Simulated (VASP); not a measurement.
# TeAs (I4mm) in VASP: a series of runs

The runs below take TeAs through single point, with PBEsol.

All numbers are computed with VASP 6.6.1; they aren't measurements. Logs are shortened: lines on timing, memory, paths and dates and some standing lists are left out, and cuts for length are marked.

### 1 The cell of the first run

It takes space group I4mm (No. 107, tetragonal). The conventional cell has a = 4.197 Å, b = 4.197 Å, c = 5.935 Å, α = 90.00°, β = 90.00°, γ = 90.00°. Te (site symmetry 4mm) is surrounded by 1 As at 2.47 Å. As (site symmetry 4mm) has 1 Te at 2.47 Å as nearest neighbours.

The cell comes from a database or a generator and needn't be the stable form of this composition.

### 2 Single point, PBEsol

File INCAR:

```
PREC = Accurate ; ENCUT = 520
EDIFF = 1E-6 ; ISMEAR = 0
SIGMA = 0.15 ; LREAL = False
LASPH = True ; NELM = 60
ALGO = Normal ; ISIF = 2
LWAVE = False ; LCHARG = True
GGA = PS ; LELF = True
LVHAR = True ; NBANDS = 12
```

File KPOINTS:

```
Automatic mesh
0
Gamma
  14 14 14
```

File POSCAR:

```
TeAs
1.0
    0.0000000000      2.9676670000      2.9676670000
    2.9676670000      0.0000000000      2.9676670000
    2.9676670000      2.9676670000      0.0000000000
Te As
1 1
Direct
    0.5842412575      0.5842412575      0.4157587425
    0.0000000000      0.0000000000      0.0000000000
```

Potentials or basis: VASP PAW PBE potentials, release 64 (Te, As).

The run is started by

```console
$ cat potpaw_PBE.64/Te/POTCAR potpaw_PBE.64/As/POTCAR > POTCAR
$ mpirun -np 1 vasp_std > vasp.out
```

OUTCAR:

```text
PREC = Accurate
   ENCUT = 520
   EDIFF = 1E-6
   ISMEAR = 0
   LREAL = False
   LASPH = True
   NELM = 60
   ISIF = 2
   GGA = PS

 ion  position               nearest neighbor table
   1  0.584  0.584  0.416-   2 2.47   2 3.01   2 3.01   2 3.01   2 3.01
   2  0.000  0.000  0.000-   1 2.47   1 3.01   1 3.01   1 3.01   1 3.01

  LATTYP: Found a face centered cubic cell.
 ALAT       =     5.9353340000

  Lattice vectors:

 A1 = (   0.0000000000,   2.9676670000,   2.9676670000)
 A2 = (   2.9676670000,   0.0000000000,   2.9676670000)
 A3 = (   2.9676670000,   2.9676670000,   0.0000000000)

Analysis of symmetry for initial positions (statically):
=====================================================================
 Subroutine PRICEL returns:
 Original cell was already a primitive cell.

 Routine SETGRP: Setting up the symmetry group for a
 face centered cubic supercell.

 Subroutine GETGRP returns: Found  8 space group operations
 (whereof  8 operations were pure point group operations)
 out of a pool of 48 trial point group operations.

The static configuration has the point symmetry C_4v.

Analysis of symmetry for dynamics (positions and initial velocities):
=====================================================================
 Subroutine PRICEL returns:
 Original cell was already a primitive cell.

 Routine SETGRP: Setting up the symmetry group for a
 face centered cubic supercell.

 Subroutine GETGRP returns: Found  8 space group operations
 (whereof  8 operations were pure point group operations)
 out of a pool of 48 trial point group operations.

The dynamic configuration has the point symmetry C_4v.

 Subroutine INISYM returns: Found  8 space group operations
 (whereof  8 operations are pure point group operations),
 and found     1 'primitive' translations

----------------------------------------------------------------------------------------

                                     Primitive cell

  volume of cell :      52.2728

  direct lattice vectors                    reciprocal lattice vectors
     0.000000000  2.967667000  2.967667000    -0.168482515  0.168482515  0.168482515
     2.967667000  0.000000000  2.967667000     0.168482515 -0.168482515  0.168482515
     2.967667000  2.967667000  0.000000000     0.168482515  0.168482515 -0.168482515

  length of vectors
[... 83 lines left out ...]
   LREAL  =      F    real-space projection
   EDIFFG = 0.1E-04   stopping-criterion for IOM
   NSW    =      0    number of steps for IOM
   IBRION =     -1    ionic relax: 0-MD 1-quasi-New 2-CG
   NFREE  =      0    steps in history (QN), initial steepest desc. (CG)
   ISIF   =      2    stress and relaxation
   ISYM   =      2    0-nonsym 1-usesym 2-fastsym
   POTIM  = 0.5000    time-step for ionic-motion
   TEBEG  =    0.0;   TEEND  =   0.0 temperature during run
   PSTRESS=    0.0 pullay stress
   NELECT =      11.0000    total number of electrons
   NUPDOWN=      -1.0000    fix difference up-down
   EMIN   =  10.00;   EMAX   =-10.00  energy-range for DOS
   EFERMI =   0.00;   METHOD = LEGACY
   ISMEAR =     0;   SIGMA  =   0.15  broadening in eV -4-tet -1-fermi 0-gaus
   EFERMI_NEDOS =   21; number of points for ismear=-14 and -15
   IALGO  =     38    algorithm
   IMIX   =      4    mixing-type and parameters
     AMIX     =   0.40;   BMIX     =  1.00
     AMIX_MAG =   1.60;   BMIX_MAG =  1.00
  volume/ion in A,a.u.               =      26.14       176.38
  Fermi-wavevector in a.u.,A,eV,Ry     =   0.973749  1.840120 12.900881  0.948188
  Thomas-Fermi vector in A             =   2.104154
   LORBIT       =      0    0 simple, 1 ext, 2 COOP (PROOUT), +10 PAW based schemes
   GGA     = PS    functional components
   LHFCALC =     F    Hartree Fock is set to
   AEXX    =    0.0000 exact exchange contribution
   IVDW    =     0    specifies the selected vdW correction
   LEPSILON=     F    determine dielectric tensor
   LRPA    =     F    only Hartree local field effects (RPA)
 non-spin polarized calculation
 Gauss-broadening in eV      SIGMA  =   0.15
  energy-cutoff  :      520.00
  volume of cell :       52.27
 maximum number of plane-waves:      1423
   NGX = 15   NGY = 15   NGZ = 15

 number of electron      11.0000001 magnetization

 Free energy of the ion-electron system (eV)
  ---------------------------------------------------
  ext. energy  EPLUGINS =         0.00000000
  ---------------------------------------------------
  free energy    TOTEN  =        -8.05495454 eV

  energy without entropy =       -8.03998993  energy(sigma->0) =       -8.04747223

 E-fermi :   6.6614     XC(G=0):  -9.8592

 val. band max:        6.6585727223   @ k =  -0.2857   0.4286   0.1429
 cond. band min:       6.6635494787   @ k =  -0.3571   0.2857   0.0714
 fundamental gap:      0.0049767565
 Fermi energy:         6.6613822983

 k-point     1 :       0.0000    0.0000    0.0000
  band No.  band energies     occupation
      1      -8.2993      2.00000
      2      -0.4828      2.00000
      3       2.7776      2.00000
      4       4.1391      2.00000
      5       4.1391      2.00000
      6       7.2321      0.00000
      7       7.2321      0.00000
      8       9.4011      0.00000
      9      11.4498      0.00000
     10      12.2813      0.00000
     11      12.2813      0.00000
     12      13.3748      0.00000
[... 331 lines left out ...]
 k-point    24 :       0.0000   -0.4286    0.0714
  band No.  band energies     occupation
      1      -6.6112      2.00000
      2      -4.1910      2.00000
      3       2.8328      2.00000
      4       3.7144      2.00000
      5       4.1822      2.00000
      6       6.0121      2.00000
      7       6.6011      1.43044
      8       7.4985      0.00000
      9      13.2492      0.00000
     10      14.6331      0.00000
     11      15.1529      0.00000
     12      15.9438      0.00000

 [... further k-points ...]
[... 5 lines left out ...]
  --------------------------------------------------------------------------------------
  -------------------------------------------------------------------------------------
  Total        0.8089800      0.8089800      2.7464576      0.0000000      0.0000000      0.0000000
  in kB       24.7955014     24.7955014     84.1798170      0.0000000      0.0000000      0.0000000
  external PRESSURE =      44.5902733 kB  Pullay stress =       0.0000000 kB

 VOLUME and BASIS-vectors are now :
 -----------------------------------------------------------------------------
  energy-cutoff  :      520.00
  volume of cell :       52.27
      direct lattice vectors                 reciprocal lattice vectors
     0.000000000  2.967667000  2.967667000    -0.168482515  0.168482515  0.168482515
     2.967667000  0.000000000  2.967667000     0.168482515 -0.168482515  0.168482515
     2.967667000  2.967667000  0.000000000     0.168482515  0.168482515 -0.168482515

 POSITION                                       TOTAL-FORCE (eV/Angst)
 -----------------------------------------------------------------------------------
      2.96767      2.96767      3.46767         0.000000      0.000000     -2.177556
      0.00000      0.00000      0.00000         0.000000      0.000000      2.177556
 -----------------------------------------------------------------------------------
    total drift:                                0.000001      0.000001      0.000160

  FREE ENERGIE OF THE ION-ELECTRON SYSTEM (eV)
  ---------------------------------------------------
  free  energy   TOTEN  =        -8.0549545400 eV

  energy  without entropy=       -8.0399899299  energy(sigma->0) =       -8.04747223
```

OSZICAR:

```text
N       E                     dE             d eps       ncg     rms          rms(c)
DAV:   1     0.296413853408E+02    0.29641E+02   -0.42718E+03  5856   0.724E+02
DAV:   2    -0.638959536013E+01   -0.36031E+02   -0.34403E+02  7956   0.114E+02
DAV:   3    -0.809414847846E+01   -0.17046E+01   -0.16874E+01  7356   0.245E+01
DAV:   4    -0.811128038814E+01   -0.17132E-01   -0.17128E-01  6728   0.300E+00
DAV:   5    -0.811156589065E+01   -0.28550E-03   -0.28550E-03  7464   0.404E-01    0.963E+00
DAV:   6    -0.806363720423E+01    0.47929E-01   -0.11455E-01  6536   0.134E+00    0.579E+00
DAV:   7    -0.805590066541E+01    0.77365E-02   -0.47349E-02  7084   0.103E+00    0.109E+00
DAV:   8    -0.805496229546E+01    0.93837E-03   -0.82170E-03  6448   0.457E-01    0.222E-01
DAV:   9    -0.805495608643E+01    0.62090E-05   -0.60319E-04  7404   0.153E-01    0.565E-02
DAV:  10    -0.805495456310E+01    0.15233E-05   -0.19392E-05  6844   0.272E-02    0.226E-02
DAV:  11    -0.805495454003E+01    0.23071E-07   -0.74082E-06  7088   0.123E-02
   1 F= -.80549545E+01 E0= -.80474722E+01  d E =-.149646E-01
```

It took 37 s on 1 thread of Intel Xeon 6975P-C (Granite Rapids), shared host; peak memory 0.3 GiB.

Results:

| Quantity | Value |
| --- | --- |
| Free energy | -8.0550 eV |
| Pressure | 4.5 GPa |
| Largest force | 2.178 eV/Å |
| Band gap on the k mesh | none (metal or under the smearing width) |

Forces on the atoms (eV/Å):
```
Te   0.000  0.000 -2.178
As   0.000  0.000  2.178
```

Stress tensor (GPa, compression positive):
```
2.48 0.00 0.00
0.00 2.48 0.00
0.00 0.00 8.42
```

Caveat: the PAW data sets were made with another functional, which shifts forces and pressure a little. The run has no spin-orbit coupling, so splittings on Te are missing.

### 3 Single point, PBEsol

File INCAR:

```
PREC = Accurate
ENCUT = 520
EDIFF = 1E-7
ISMEAR = 0
SIGMA = 0.15
LREAL = False
LASPH = True
NELM = 80
ALGO = Normal
ISIF = 2
LWAVE = False
LCHARG = False
GGA = PS
NBANDS = 12
```

File KPOINTS:

```
regular mesh
0
Gamma
  14 14 14
```

Changes to POSCAR since step 2:

```diff
@@ -8,3 +8,3 @@
 Direct
-    0.5842412575      0.5842412575      0.4157587425
+    0.4368190569      0.4368190569      0.5631809431
     0.0000000000      0.0000000000      0.0000000000
```

Potentials or basis: VASP PAW PBE potentials, release 64 (Te, As).

The run is started by

```console
$ cat potpaw_PBE.64/Te/POTCAR potpaw_PBE.64/As/POTCAR > POTCAR
$ mpirun -np 1 vasp_std > vasp.out
```

Wall time 37 s (1 thread of Intel Xeon 6975P-C (Granite Rapids), shared host); peak memory 0.3 GiB.

The run converged. Its results:

| Quantity | Value |
| --- | --- |
| Free energy | -8.2645 eV |
| Pressure | 1.2 GPa |
| Largest force | 1.273 eV/Å |
| Band gap on the k mesh | none (metal or under the smearing width) |

Forces in eV/Å, atoms in the order of the input:
```
Te   0.000  0.000  1.273
As   0.000  0.000 -1.273
```

Stress tensor (GPa, compression positive):
```
0.47 0.00 0.00
0.00 0.47 0.00
0.00 0.00 2.74
```

Levels at points of the mesh, in eV from the Fermi level:
```
           k point  band 1  band 2  band 3  band 4  band 5  band 6  band 7  band 8  band 9  band 10
(0.00, 0.00, 0.00)  -14.70   -7.17   -3.45   -2.60   -2.60    1.17    1.17    2.47    4.79     5.32
(0.50, 0.00, 0.00)  -12.77  -11.12   -3.16   -2.25   -2.03   -1.14   -0.50   -0.04    7.37     8.93
(0.50, 0.50, 0.00)  -12.05  -10.81   -6.08   -4.71   -4.71    1.85    3.87    3.87    5.91     9.08
(0.00, 0.50, 0.50)  -12.65   -9.60   -6.72   -4.82   -4.46    0.66    4.25    4.79    5.37     8.81
```

Caveat: the PAW data sets were made with another functional, which shifts forces and pressure a little. Spin-orbit coupling is left out, which matters for the levels of Te.

### 4 Single point, PBEsol

File INCAR:

```
  PREC = Accurate
  ENCUT = 520
  EDIFF = 1E-6
  ISMEAR = 0
  SIGMA = 0.15
  LREAL = F
  LASPH = T
  NELM = 80
  ALGO = Normal
  ISIF = 2
  LWAVE = F
  LCHARG = F
  GGA = PS
  NBANDS = 12
```

File KPOINTS:

```
Automatic mesh
0
Gamma
  14 14 14
```

Changes to POSCAR since step 3:

```diff
@@ -8,3 +8,3 @@
 Direct
-    0.4368190569      0.4368190569      0.5631809431
+    0.5421206288      0.5421206288      0.4578793712
     0.0000000000      0.0000000000      0.0000000000
```

The run is started by

```console
$ cat potpaw_PBE.64/Te/POTCAR potpaw_PBE.64/As/POTCAR > POTCAR
$ mpirun -np 1 vasp_std > vasp.out
```

It took 36 s on 1 thread of Intel Xeon 6975P-C (Granite Rapids), shared host; peak memory 0.3 GiB.

Results (log left out):

* Free energy: -8.3916 eV
* Pressure: -1.1 GPa
* Largest force: 0.786 eV/Å
* Band gap on the k mesh: none (metal or under the smearing width)

Forces on the atoms (eV/Å):
```
Te   0.000  0.000 -0.786
As   0.000  0.000  0.786
```

Stress tensor (GPa, compression positive):
```
-1.55  0.00  0.00
 0.00 -1.55  0.00
 0.00  0.00 -0.28
```

Levels at points of the mesh, in eV from the Fermi level:
```tsv
k point	band 2	band 3	band 4	band 5	band 6	band 7	band 8	band 9
(0.00, 0.00, 0.00)	-7.08	-2.96	-2.56	-2.56	1.78	1.78	2.40	4.88
(0.50, 0.00, 0.00)	-11.15	-2.56	-1.94	-1.65	-1.14	-0.57	-0.36	7.83
(0.50, 0.50, 0.00)	-10.12	-6.23	-4.53	-4.53	2.01	3.99	3.99	5.80
(0.00, 0.50, 0.50)	-9.54	-6.56	-4.59	-4.42	1.38	4.16	4.49	5.56
```

Caveat: the PAW data sets were made with another functional, which shifts forces and pressure a little. Spin-orbit coupling is left out, which matters for the levels of Te.

### 5 Single point, PBEsol

File INCAR:

```
ALGO     = Normal         # electronic algorithm
EDIFF    = 1E-6           # SCF threshold, eV
ENCUT    = 520            # plane-wave cutoff, eV
GGA      = PS             # functional
ISIF     = 2              # what is computed and relaxed
ISMEAR   = 0              # smearing method
LASPH    = T              # aspherical terms in the spheres
LCHARG   = F              # write CHGCAR
LREAL    = F              # projectors in reciprocal space
LWAVE    = F              # write WAVECAR
NBANDS   = 12             # bands
NELM     = 100            # most SCF steps
PREC     = Accurate       # precision mode
SIGMA    = 0.15           # smearing width, eV
```

File KPOINTS:

```
k-points
0
Gamma
  14 14 14
```

Changes to POSCAR since step 4:

```diff
@@ -8,3 +8,3 @@
 Direct
-    0.5421206288      0.5421206288      0.4578793712
+    0.4789396856      0.4789396856      0.5210603144
     0.0000000000      0.0000000000      0.0000000000
```

The run is started by

```console
$ cat potpaw_PBE.64/Te/POTCAR potpaw_PBE.64/As/POTCAR > POTCAR
$ mpirun -np 1 vasp_std > vasp.out
```

Run time: 32 s. Hardware: 1 thread of Intel Xeon 6975P-C (Granite Rapids), shared host; peak memory 0.3 GiB.

The run converged. Its results:

* Free energy: -8.4626 eV
* Pressure: -2.4 GPa
* Largest force: 0.361 eV/Å
* Band gap on the k mesh: none (metal or under the smearing width)

Forces on the atoms (eV/Å):
```
Te   0.000  0.000  0.361
As   0.000  0.000 -0.361
```

Stress tensor (GPa, compression positive):
```
-2.51  0.00  0.00
 0.00 -2.51  0.00
 0.00  0.00 -2.28
```

Levels at points of the mesh, in eV from the Fermi level:
```csv
k point,band 2,band 3,band 4,band 5,band 6,band 7,band 8,band 9
"(0.00, 0.00, 0.00)",-7.03,-2.64,-2.54,-2.54,2.20,2.20,2.36,4.93
"(0.50, 0.00, 0.00)",-11.22,-2.00,-1.73,-1.39,-1.17,-0.88,-0.51,8.18
"(0.50, 0.50, 0.00)",-9.65,-6.37,-4.42,-4.42,2.11,4.06,4.06,5.74
"(0.00, 0.50, 0.50)",-9.49,-6.46,-4.44,-4.39,1.92,4.10,4.21,5.68
```

Caveat: the PAW data sets were made with another functional, which shifts forces and pressure a little.

### 6 The runs side by side

| cell | gap on the mesh (eV) | pressure (GPa) | largest force (eV/Å) |
| --- | --- | --- | --- |
| all Te atoms moved -0.500 Å, as atom 1 towards its neighbour atom 2 (As) at 2.968 Å | none | 4.5 | 2.18 |
| all Te atoms moved +0.375 Å, as atom 1 towards its neighbour atom 2 (As) at 2.968 Å | none | 1.2 | 1.27 |
| all Te atoms moved -0.250 Å, as atom 1 towards its neighbour atom 2 (As) at 2.968 Å | none | -1.1 | 0.79 |
| all Te atoms moved +0.125 Å, as atom 1 towards its neighbour atom 2 (As) at 2.968 Å | none | -2.4 | 0.36 |

Alike in all rows: task single point; level PBEsol; potentials or basis VASP PAW PBE potentials, release 64 (Te, As); no spin polarisation; k mesh 14 × 14 × 14; cutoff (eV) 520; smearing gaussian 0.15 eV.

Caveats: the PAW data sets were made with another functional, which shifts forces and pressure a little.

Absolute energies hang on the potentials; compare differences alone.
